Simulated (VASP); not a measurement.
# YPt2 (Fd-3m) in VASP: single point with r2SCAN

Aim: the single point of YPt2 with r2SCAN.

All numbers are computed with VASP 6.6.1; they aren't measurements. Logs are shortened: lines on timing, memory, paths and dates and some standing lists are left out, and cuts for length are marked.

### Step 1. The cell of the first run

It takes space group Fd-3m (No. 227, cubic). The conventional cell has a = 7.538 Å, b = 7.538 Å, c = 7.538 Å, α = 90.00°, β = 90.00°, γ = 90.00°. Within 4.1 Å of Y (site symmetry -43m) lie 12 Pt at 3.13 Å and 4 Y at 3.26 Å. Pt (site symmetry -3m) has 6 Pt at 2.67 Å and 6 Y at 3.13 Å within 3.5 Å.

### Step 2. Single point, r2SCAN

The input, POSCAR:

```
YPt2
1.0
    0.0000000000      3.7691750000      3.7691750000
    3.7691750000      0.0000000000      3.7691750000
    3.7691750000      3.7691750000      0.0000000000
Y Pt
2 4
Direct
    0.0000000000      0.0000000000      0.0000000000
    0.2500000000      0.2500000000      0.2500000000
    0.6250000000      0.6250000000      0.6250000000
    0.1250000000      0.6250000000      0.6250000000
    0.6250000000      0.6250000000      0.1250000000
    0.6250000000      0.1250000000      0.6250000000
```

The input, INCAR.step1:

```
PREC = Accurate ; ENCUT = 520
ISMEAR = 1 ; SIGMA = 0.0902
LREAL = False ; LASPH = True
NELM = 60 ; NBANDS = 40
GGA = PE ; ALGO = Normal
EDIFF = 1E-4 ; LWAVE = True
LCHARG = False
```

The input, INCAR.step2:

```
PREC = Accurate ; ENCUT = 520
EDIFF = 1E-6 ; ISMEAR = 1
SIGMA = 0.0902 ; LREAL = False
LASPH = True ; NELM = 60
ALGO = Normal ; ISIF = 2
LWAVE = False ; LCHARG = False
METAGGA = R2SCAN ; LMIXTAU = True
NBANDS = 40 ; ISTART = 1
```

The input, KPOINTS:

```
regular mesh
0
Gamma
  6 6 6
```

Potentials or basis: VASP PAW PBE potentials, release 64 (Y_sv, Pt).

On the command line:

```bash
cat potpaw_PBE.64/Y_sv/POTCAR potpaw_PBE.64/Pt/POTCAR > POTCAR
cp INCAR.step1 INCAR
mpirun -np 1 vasp_std > vasp.out
cp INCAR.step2 INCAR
mpirun -np 1 vasp_std > vasp.out
```

OUTCAR:

```text
PREC = Accurate
   ENCUT = 520
   EDIFF = 1E-6
   ISMEAR = 1
   LREAL = False
   LASPH = True
   NELM = 60
   ISIF = 2
   METAGGA = R2SCAN
   ISTART = 1

 ion  position               nearest neighbor table
   1  0.000  0.000  0.000-   3 3.13   5 3.13   6 3.13   3 3.13   4 3.13   5 3.13   3 3.13   4 3.13
                             6 3.13   4 3.13   5 3.13   6 3.13   2 3.26   2 3.26   2 3.26   2 3.26
   2  0.250  0.250  0.250-   4 3.13   5 3.13   6 3.13   3 3.13   4 3.13   6 3.13   3 3.13   4 3.13
                             5 3.13   3 3.13   5 3.13   6 3.13   1 3.26   1 3.26   1 3.26   1 3.26
   3  0.625  0.625  0.625-   4 2.67   5 2.67   6 2.67   5 2.67   6 2.67   4 2.67   1 3.13   2 3.13
                             1 3.13   2 3.13   1 3.13   2 3.13
   4  0.125  0.625  0.625-   3 2.67   5 2.67   6 2.67   3 2.67   5 2.67   6 2.67   2 3.13   1 3.13
                             1 3.13   2 3.13   2 3.13   1 3.13
   5  0.625  0.625  0.125-   3 2.67   3 2.67   4 2.67   6 2.67   6 2.67   4 2.67   1 3.13   2 3.13
                             1 3.13   2 3.13   1 3.13   2 3.13
   6  0.625  0.125  0.625-   3 2.67   5 2.67   3 2.67   4 2.67   5 2.67   4 2.67   2 3.13   1 3.13
                             2 3.13   2 3.13   1 3.13   1 3.13

  LATTYP: Found a face centered cubic cell.
 ALAT       =     7.5383500000

  Lattice vectors:

 A1 = (   0.0000000000,   3.7691750000,   3.7691750000)
 A2 = (   3.7691750000,   0.0000000000,   3.7691750000)
 A3 = (   3.7691750000,   3.7691750000,   0.0000000000)

Analysis of symmetry for initial positions (statically):
=====================================================================
 Subroutine PRICEL returns:
 Original cell was already a primitive cell.

 Routine SETGRP: Setting up the symmetry group for a
 face centered cubic supercell.

 Subroutine GETGRP returns: Found 48 space group operations
 (whereof 24 operations were pure point group operations)
 out of a pool of 48 trial point group operations.

The static configuration has the point symmetry T_d .
 The point group associated with its full space group is O_h .

Analysis of symmetry for dynamics (positions and initial velocities):
=====================================================================
 Subroutine PRICEL returns:
 Original cell was already a primitive cell.

 Routine SETGRP: Setting up the symmetry group for a
 face centered cubic supercell.

 Subroutine GETGRP returns: Found 48 space group operations
 (whereof 24 operations were pure point group operations)
 out of a pool of 48 trial point group operations.

The dynamic configuration has the point symmetry T_d .
 The point group associated with its full space group is O_h .

[... 103 lines left out ...]
   ISIF   =      2    stress and relaxation
   ISYM   =      2    0-nonsym 1-usesym 2-fastsym
   POTIM  = 0.5000    time-step for ionic-motion
   TEBEG  =    0.0;   TEEND  =   0.0 temperature during run
   PSTRESS=    0.0 pullay stress
   NELECT =      62.0000    total number of electrons
   NUPDOWN=      -1.0000    fix difference up-down
   EMIN   =  10.00;   EMAX   =-10.00  energy-range for DOS
   EFERMI =   0.00;   METHOD = LEGACY
   ISMEAR =     1;   SIGMA  =   0.09  broadening in eV -4-tet -1-fermi 0-gaus
   EFERMI_NEDOS =   21; number of points for ismear=-14 and -15
   IALGO  =     38    algorithm
   IMIX   =      4    mixing-type and parameters
     AMIX     =   0.40;   BMIX     =  1.00
     AMIX_MAG =   1.60;   BMIX_MAG =  1.00
  volume/ion in A,a.u.               =      17.85       120.45
  Fermi-wavevector in a.u.,A,eV,Ry     =   1.364423  2.578386 25.329295  1.861651
  Thomas-Fermi vector in A             =   2.490740
   LORBIT       =      0    0 simple, 1 ext, 2 COOP (PROOUT), +10 PAW based schemes
   METAGGA = R2SCAN    functional components
   LHFCALC =     F    Hartree Fock is set to
   AEXX    =    0.0000 exact exchange contribution
   IVDW    =     0    specifies the selected vdW correction
   LEPSILON=     F    determine dielectric tensor
   LRPA    =     F    only Hartree local field effects (RPA)
 non-spin polarized calculation
 Methfessel and Paxton  Order N= 1 SIGMA  =   0.09
  energy-cutoff  :      520.00
  volume of cell :      107.09
 maximum number of plane-waves:      2899
   NGX = 19   NGY = 19   NGZ = 19

 number of electron      62.0000007 magnetization

 Free energy of the ion-electron system (eV)
  ---------------------------------------------------
  ext. energy  EPLUGINS =         0.00000000
  ---------------------------------------------------
  free energy    TOTEN  =      -253.59361712 eV

  energy without entropy =     -253.59403215  energy(sigma->0) =     -253.59375546

 E-fermi :   8.7427     XC(G=0): -13.2805

 val. band max:        8.7120282263   @ k =  -0.3333   0.5000   0.1667
 cond. band min:       8.8639153443   @ k =   0.3333   0.0000   0.0000
 fundamental gap:      0.1518871180
 Fermi energy:         8.7427182179

 k-point     1 :       0.0000    0.0000    0.0000
  band No.  band energies     occupation
      1     -35.6684      2.00000
      2     -35.5310      2.00000
      3     -15.1829      2.00000
      4     -15.1829      2.00000
      5     -15.1829      2.00000
      6     -14.8190      2.00000
[... 677 lines left out ...]
     39      13.0741      0.00000
     40      13.0741      0.00000

------------------------ aborting loop because EDIFF is reached ----------------------------------------

  FORCE on cell =-STRESS in cart. coord.  units (eV):
  Direction    XX          YY          ZZ          XY          YZ          ZX
  --------------------------------------------------------------------------------------
  -------------------------------------------------------------------------------------
  Total        5.9098659      5.9098659      5.9098659     -0.0000000     -0.0000000      0.0000000
  in kB       88.4136472     88.4136472     88.4136472     -0.0000000     -0.0000000      0.0000000
  external PRESSURE =      88.4136472 kB  Pullay stress =       0.0000000 kB

 VOLUME and BASIS-vectors are now :
 -----------------------------------------------------------------------------
  energy-cutoff  :      520.00
  volume of cell :      107.09
      direct lattice vectors                 reciprocal lattice vectors
     0.000000000  3.769175000  3.769175000    -0.132655024  0.132655024  0.132655024
     3.769175000  0.000000000  3.769175000     0.132655024 -0.132655024  0.132655024
     3.769175000  3.769175000  0.000000000     0.132655024  0.132655024 -0.132655024

 POSITION                                       TOTAL-FORCE (eV/Angst)
 -----------------------------------------------------------------------------------
      0.00000      0.00000      0.00000        -0.000000     -0.000000     -0.000000
      1.88459      1.88459      1.88459         0.000000      0.000000      0.000000
      4.71147      4.71147      4.71147         0.000000     -0.000000     -0.000000
      4.71147      2.82688      2.82688         0.000000     -0.000000     -0.000000
      2.82688      2.82688      4.71147         0.000000     -0.000000     -0.000000
      2.82688      4.71147      2.82688         0.000000     -0.000000     -0.000000
 -----------------------------------------------------------------------------------
    total drift:                                0.000000      0.000000      0.000000

  FREE ENERGIE OF THE ION-ELECTRON SYSTEM (eV)
  ---------------------------------------------------
  free  energy   TOTEN  =      -253.5936171192 eV

  energy  without entropy=     -253.5940321460  energy(sigma->0) =     -253.59375546
```

OUTCAR.step1:

```text
PREC = Accurate
   ENCUT = 520
   ISMEAR = 1
   LREAL = False
   LASPH = True
[... 920 lines left out ...]
      4.71147      4.71147      4.71147         0.000000     -0.000000      0.000000
      4.71147      2.82688      2.82688         0.000000     -0.000000      0.000000
      2.82688      2.82688      4.71147         0.000000     -0.000000      0.000000
      2.82688      4.71147      2.82688         0.000000     -0.000000      0.000000
 -----------------------------------------------------------------------------------
    total drift:                                0.000000      0.000000      0.000000

  FREE ENERGIE OF THE ION-ELECTRON SYSTEM (eV)
  ---------------------------------------------------
  free  energy   TOTEN  =       -43.6428058131 eV

  energy  without entropy=      -43.6437703965  energy(sigma->0) =      -43.64312734
```

Run time: 12 min. Hardware: 1 thread of AMD EPYC 7R43 (Zen 3), shared host; peak memory 0.26 GiB.

What came out:

| Property | Result |
| --- | --- |
| Free energy | -253.5936 eV |
| Pressure | 8.8 GPa |
| Band gap on the k mesh | zero (bands 31 and 32 overlap by 0.82 eV) |

Levels at points of the mesh, in eV from the Fermi level:
```csv
k point,band 29,band 30,band 31,band 32,band 33,band 34
"(0.00, 0.00, 0.00)",-0.47,-0.47,-0.47,0.68,0.71,0.71
"(0.50, 0.00, 0.00)",-1.66,0.56,0.64,0.64,0.71,1.27
"(0.50, 0.50, 0.00)",-1.85,-1.85,-0.07,-0.07,2.00,2.00
```

Caveat: the cell stands under pressure; the PAW data sets were made with another functional, which shifts forces and pressure a little; spin-orbit coupling is left out, which moves the levels of the heavy elements.
